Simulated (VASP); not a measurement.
# ZrPbO3 (P1) in VASP: single point with LDA

Aim: the single point of ZrPbO3 with LDA.

All numbers are computed with VASP 6.6.1; they aren't measurements. Logs are shortened: lines on timing, memory, paths and dates and some standing lists are left out, and cuts for length are marked.

## Step 1: The cell of the first run

The typed cell holds 5 atoms: a = 4.154 Å, b = 4.117 Å, c = 4.125 Å, α = 89.35°, β = 89.12°, γ = 88.43°.

## Step 2: Single point, LDA (atoms moved at random and the cell strained at random)

INCAR reads:

```
PREC = Accurate ; ENCUT = 600
EDIFF = 1E-6 ; ISMEAR = 0
SIGMA = 0.05 ; LREAL = False
LASPH = True ; NELM = 120
ALGO = Normal ; ISIF = 2
LWAVE = False ; LCHARG = False
GGA = CA ; NBANDS = 30
GGA_COMPAT = False
```

KPOINTS reads:

```
regular mesh
0
Gamma
  6 6 6
```

POSCAR reads:

```
ZrPbO3
1.0
    4.1530370165      0.0563947426      0.0317616658
    0.0563947426      4.1167344653      0.0229931395
    0.0317616658      0.0229931395      4.1249371851
Zr Pb O
1 1 3
Direct
   -0.0026729987     -0.0048103248      0.0004854466
    0.4997733022      0.4981962802      0.5092329560
    0.4992055768      0.0056809364      0.0004123410
   -0.0011402561      0.0036566835      0.4950729321
    0.0048343758      0.4972764247     -0.0052036757
```

Potentials or basis: VASP PAW LDA potentials, release 64 (Zr_sv, Pb_d, O).

On the command line:

```bash
$ cat potpaw_LDA.64/Zr_sv/POTCAR potpaw_LDA.64/Pb_d/POTCAR potpaw_LDA.64/O/POTCAR > POTCAR
$ mpirun -np 1 vasp_std > vasp.out
```

OUTCAR:

```text
PREC = Accurate
   ENCUT = 600
   EDIFF = 1E-6
   ISMEAR = 0
   LREAL = False
   LASPH = True
   NELM = 120
   ISIF = 2
   GGA = CA

 ion  position               nearest neighbor table
   1  0.997  0.995  0.000-   4 2.04   5 2.05   5 2.07   3 2.07   4 2.08   3 2.09   2 3.52   2 3.53
                             2 3.56   2 3.57   2 3.57   2 3.59   2 3.61   2 3.68
   2  0.500  0.498  0.509-   5 2.85   3 2.85   4 2.87   4 2.90   5 2.92   3 2.93   3 2.93   3 2.94
                             4 2.95   5 2.96   4 2.98   5 2.98   1 3.52   1 3.53   1 3.56   1 3.57
   3  0.499  0.006  0.000-   1 2.07   1 2.09   2 2.85   2 2.93   2 2.93   2 2.94
   4  0.999  0.004  0.495-   1 2.04   1 2.08   2 2.87   2 2.90   2 2.95   2 2.98
   5  0.005  0.497  0.995-   1 2.05   1 2.07   2 2.85   2 2.92   2 2.96   2 2.98

  Warning from LATTYP: Got some problem with cell dimensions!
  Tried to take original basis but could not verify dimensions!
  LATTYP: Found a triclinic cell.
 ALAT       =     4.1535413361
 B/A-ratio  =     1.3886754948
 C/A-ratio  =     0.9931581781
 COS(alpha) =     0.0030649628
 COS(beta)  =     0.0154208550
 COS(gamma) =     0.7006133698

  Lattice vectors:

 A1 = (  -4.1530370165,  -0.0563947426,  -0.0317616658)
 A2 = (  -4.0966422739,   4.0603397227,  -0.0087685263)
 A3 = (  -0.0317616658,  -0.0229931395,  -4.1249371851)

Analysis of symmetry for initial positions (statically):
=====================================================================
 Subroutine PRICEL returns:
 Original cell was already a primitive cell.

 Routine SETGRP: Setting up the symmetry group for a
 triclinic supercell.

 Subroutine GETGRP returns: Found  1 space group operations
 (whereof  1 operations were pure point group operations)
 out of a pool of  2 trial point group operations.

The static configuration has the point symmetry C_1 .

Analysis of symmetry for dynamics (positions and initial velocities):
=====================================================================
 Subroutine PRICEL returns:
 Original cell was already a primitive cell.

 Routine SETGRP: Setting up the symmetry group for a
 triclinic supercell.

 Subroutine GETGRP returns: Found  1 space group operations
 (whereof  1 operations were pure point group operations)
 out of a pool of  2 trial point group operations.

The dynamic configuration has the point symmetry C_1 .

 Subroutine INISYM returns: Found  1 space group operations
 (whereof  1 operations are pure point group operations),
 and found     1 'primitive' translations

----------------------------------------------------------------------------------------

                                     Primitive cell

  volume of cell :      70.5045

  direct lattice vectors                    reciprocal lattice vectors
     4.153037016  0.056394743  0.031761666     0.240846350 -0.003289075 -0.001836163
     0.056394743  4.116734465  0.022993139    -0.003289075  0.242963459 -0.001328996
     0.031761666  0.022993139  4.124937185    -0.001836163 -0.001328996  0.242449480

  length of vectors
     4.153541336  4.117184925  4.125123546     0.240875806  0.242989355  0.242460076

  position of ions in fractional coordinates (direct lattice)
     0.997327001  0.995189675  0.000485447
     0.499773302  0.498196280  0.509232956
     0.499205577  0.005680936  0.000412341
     0.998859744  0.003656683  0.495072932
     0.004834376  0.497276425  0.994796324

  ion indices of the primitive-cell ions
   primitive index   ion index
                 1           1
                 2           2
                 3           3
                 4           4
                 5           5

----------------------------------------------------------------------------------------

 KPOINTS: regular mesh

Automatic generation of k-mesh.
 Grid dimensions read from file:
 generate k-points for:    6    6    6

 Generating k-lattice:

  Cartesian coordinates                     Fractional coordinates (reciprocal lattice)
     0.040141058 -0.000548179 -0.000306027     0.166666667  0.000000000  0.000000000
    -0.000548179  0.040493910 -0.000221499     0.000000000  0.166666667  0.000000000
    -0.000306027 -0.000221499  0.040408247     0.000000000 -0.000000000  0.166666667

  Length of vectors
     0.040145968  0.040498226  0.040410013

  Shift w.r.t. Gamma in fractional coordinates (k-lattice)
     0.000000000  0.000000000  0.000000000

 Subroutine IBZKPT returns following result:
 ===========================================

 Found    112 irreducible k-points:

 Following reciprocal coordinates:
            Coordinates               Weight
  0.000000  0.000000  0.000000      1.000000
  0.166667  0.000000  0.000000      2.000000
  0.333333  0.000000 -0.000000      2.000000
  0.500000  0.000000 -0.000000      1.000000
  0.000000  0.166667 -0.000000      2.000000
  0.166667  0.166667  0.000000      2.000000
[... 16 lines left out ...]
  0.333333  0.000000  0.166667      2.000000
  0.500000  0.000000  0.166667      2.000000
 [... further k-points ...]
   k-points           NKPTS =    112   k-points in BZ     NKDIM =    112   number of bands    NBANDS=     30
   number of dos      NEDOS =    301   number of ions     NIONS =      5
   total plane-waves  NPLWV =  46656
   dimension x,y,z NGX =    36 NGY =   36 NGZ =   36
   dimension x,y,z NGXF=    72 NGYF=   72 NGZF=   72
   ions per type =               1   1   3
   NGX,Y,Z   is equivalent  to a cutoff of  14.41, 14.54, 14.51 a.u.
   NGXF,Y,Z  is equivalent  to a cutoff of  28.82, 29.07, 29.02 a.u.
 SYSTEM =  unknown system
   PREC   = accura    normal or accurate (medium, high low for compatibility)
   ISTART =      0    job   : 0-new  1-cont  2-samecut
   ICHARG =      2    charge: 1-file 2-atom 10-const
   ISPIN  =      1    spin polarized calculation?
   LNONCOLLINEAR =      F non collinear calculations
   LSORBIT =      F    spin-orbit coupling
   LASPH  =      T    aspherical Exc in radial PAW
   ENCUT  =  600.0 eV  44.10 Ry    6.64 a.u.   8.30  8.22  8.24*2*pi/ulx,y,z
   NELM   =    120;   NELMIN=  2; NELMDL= -5     # of ELM steps
   EDIFF  = 0.1E-05   stopping-criterion for ELM
   LREAL  =      F    real-space projection
[... 7 lines left out ...]
   TEBEG  =    0.0;   TEEND  =   0.0 temperature during run
   PSTRESS=    0.0 pullay stress
   NELECT =      44.0000    total number of electrons
   NUPDOWN=      -1.0000    fix difference up-down
   EMIN   =  10.00;   EMAX   =-10.00  energy-range for DOS
   EFERMI =   0.00;   METHOD = LEGACY
   ISMEAR =     0;   SIGMA  =   0.05  broadening in eV -4-tet -1-fermi 0-gaus
   EFERMI_NEDOS =   21; number of points for ismear=-14 and -15
   IALGO  =     38    algorithm
   IMIX   =      4    mixing-type and parameters
     AMIX     =   0.40;   BMIX     =  1.00
     AMIX_MAG =   1.60;   BMIX_MAG =  1.00
  volume/ion in A,a.u.               =      14.10        95.16
  Fermi-wavevector in a.u.,A,eV,Ry     =   1.399008  2.643742 26.629640  1.957223
  Thomas-Fermi vector in A             =   2.522110
   LORBIT       =      0    0 simple, 1 ext, 2 COOP (PROOUT), +10 PAW based schemes
   GGA     = CA    functional components
   LHFCALC =     F    Hartree Fock is set to
   AEXX    =    0.0000 exact exchange contribution
   IVDW    =     0    specifies the selected vdW correction
   LEPSILON=     F    determine dielectric tensor
   LRPA    =     F    only Hartree local field effects (RPA)
 non-spin polarized calculation
 Gauss-broadening in eV      SIGMA  =   0.05
  energy-cutoff  :      600.00
  volume of cell :       70.50
 maximum number of plane-waves:      2369
 NGX is ok and might be reduce to    36
   NGX = 17   NGY = 17   NGZ = 17

 number of electron      44.0000001 magnetization

 Free energy of the ion-electron system (eV)
  ---------------------------------------------------
  ext. energy  EPLUGINS =         0.00000000
  ---------------------------------------------------
  free energy    TOTEN  =       -43.14115402 eV

  energy without entropy =      -43.14115402  energy(sigma->0) =      -43.14115402

 E-fermi :   5.6522     XC(G=0): -11.5354

 val. band max:        5.3416596219   @ k =   0.0000   0.5000   0.0000
 cond. band min:       7.6104214612   @ k =   0.0000   0.0000   0.5000
 fundamental gap:      2.2687618392
 Fermi energy:         5.6521761329

 k-point     1 :       0.0000    0.0000    0.0000
  band No.  band energies     occupation
      1     -41.1679      2.00000
      2     -19.5627      2.00000
      3     -19.5576      2.00000
      4     -19.5333      2.00000
      5     -11.2250      2.00000
      6     -10.8418      2.00000
[... 22 lines left out ...]
     29      13.0286      0.00000
     30      13.1546      0.00000

 k-point     2 :       0.1667    0.0000    0.0000
  band No.  band energies     occupation
      1     -41.1669      2.00000
      2     -19.6177      2.00000
      3     -19.5575      2.00000
      4     -19.5502      2.00000
      5     -11.1175      2.00000
      6     -10.7968      2.00000
[... 22 lines left out ...]
     29      13.1994      0.00000
     30      13.9325      0.00000

 k-point     3 :       0.3333    0.0000   -0.0000
  band No.  band energies     occupation
      1     -41.1649      2.00000
      2     -19.7593      2.00000
      3     -19.5542      2.00000
      4     -19.5480      2.00000
      5     -10.9799      2.00000
      6     -10.6800      2.00000
[... 22 lines left out ...]
     29      13.2636      0.00000
     30      15.2561      0.00000

 k-point     4 :       0.5000    0.0000   -0.0000
  band No.  band energies     occupation
      1     -41.1639      2.00000
      2     -19.8273      2.00000
      3     -19.5525      2.00000
      4     -19.5464      2.00000
      5     -10.9251      2.00000
      6     -10.5862      2.00000
[... 616 lines left out ...]
     29      13.6175      0.00000
     30      14.4273      0.00000

 k-point    23 :       0.3333    0.0000    0.1667
  band No.  band energies     occupation
      1     -41.1638      2.00000
      2     -19.7563      2.00000
      3     -19.6307      2.00000
      4     -19.5495      2.00000
      5     -10.9365      2.00000
      6     -10.5340      2.00000
[... 22 lines left out ...]
     29      13.7929      0.00000
     30      15.6415      0.00000

 k-point    24 :       0.5000    0.0000    0.1667
  band No.  band energies     occupation
      1     -41.1628      2.00000
      2     -19.8242      2.00000
      3     -19.6286      2.00000
      4     -19.5478      2.00000
      5     -10.9073      2.00000
      6     -10.4148      2.00000
[... 22 lines left out ...]
     29      13.8129      0.00000
     30      16.1305      0.00000

 [... further k-points ...]

------------------------ aborting loop because EDIFF is reached ----------------------------------------

  FORCE on cell =-STRESS in cart. coord.  units (eV):
  Direction    XX          YY          ZZ          XY          YZ          ZX
  --------------------------------------------------------------------------------------
  -------------------------------------------------------------------------------------
  Total       -1.6523355     -0.7250178     -0.9142095     -0.7786671     -0.3002899     -0.4262194
  in kB      -37.5484679    -16.4756540    -20.7749362    -17.6948066     -6.8239312     -9.6856155
  external PRESSURE =     -24.9330194 kB  Pullay stress =       0.0000000 kB

 VOLUME and BASIS-vectors are now :
 -----------------------------------------------------------------------------
  energy-cutoff  :      600.00
  volume of cell :       70.50
      direct lattice vectors                 reciprocal lattice vectors
     4.153037016  0.056394743  0.031761666     0.240846350 -0.003289075 -0.001836163
     0.056394743  4.116734465  0.022993139    -0.003289075  0.242963459 -0.001328996
     0.031761666  0.022993139  4.124937185    -0.001836163 -0.001328996  0.242449480

 POSITION                                       TOTAL-FORCE (eV/Angst)
 -----------------------------------------------------------------------------------
      4.19807      4.15319      0.05656         0.056119      0.068895     -0.098341
      2.11985      2.09084      2.12788        -0.050523     -0.133862      0.067404
      2.07355      0.05155      0.01769         0.013275     -0.037272     -0.141924
      4.16423      0.08277      2.07395        -0.009753     -0.021403      0.313992
      0.07972      2.07030      4.11506        -0.009118      0.123643     -0.141130
 -----------------------------------------------------------------------------------
    total drift:                                0.000037      0.000080     -0.000087

  FREE ENERGIE OF THE ION-ELECTRON SYSTEM (eV)
  ---------------------------------------------------
  free  energy   TOTEN  =       -43.1411540162 eV

  energy  without entropy=      -43.1411540162  energy(sigma->0) =      -43.14115402
```

Wall time 6.7 min (1 thread of Oxide Virtual Turin-like, shared host); peak memory 0.34 GiB.

What came out:

- Free energy: -43.1412 eV
- Pressure: -2.5 GPa
- Largest force: 0.315 eV/Å
- Band gap on the k mesh: 2.27 eV (least direct gap 2.28 eV)

Forces in eV/Å, atoms in the order of the input:
```
Zr   0.056  0.069 -0.098
Pb  -0.051 -0.134  0.067
O    0.013 -0.037 -0.142
O   -0.010 -0.021  0.314
O   -0.009  0.124 -0.141
```

Stress tensor (GPa, compression positive):
```
-3.75 -1.77 -0.97
-1.77 -1.65 -0.68
-0.97 -0.68 -2.08
```

Caveat: the cell differs from its parent crystal (atoms moved at random and the cell strained at random); spin-orbit coupling is left out, which moves the levels of the heavy elements.
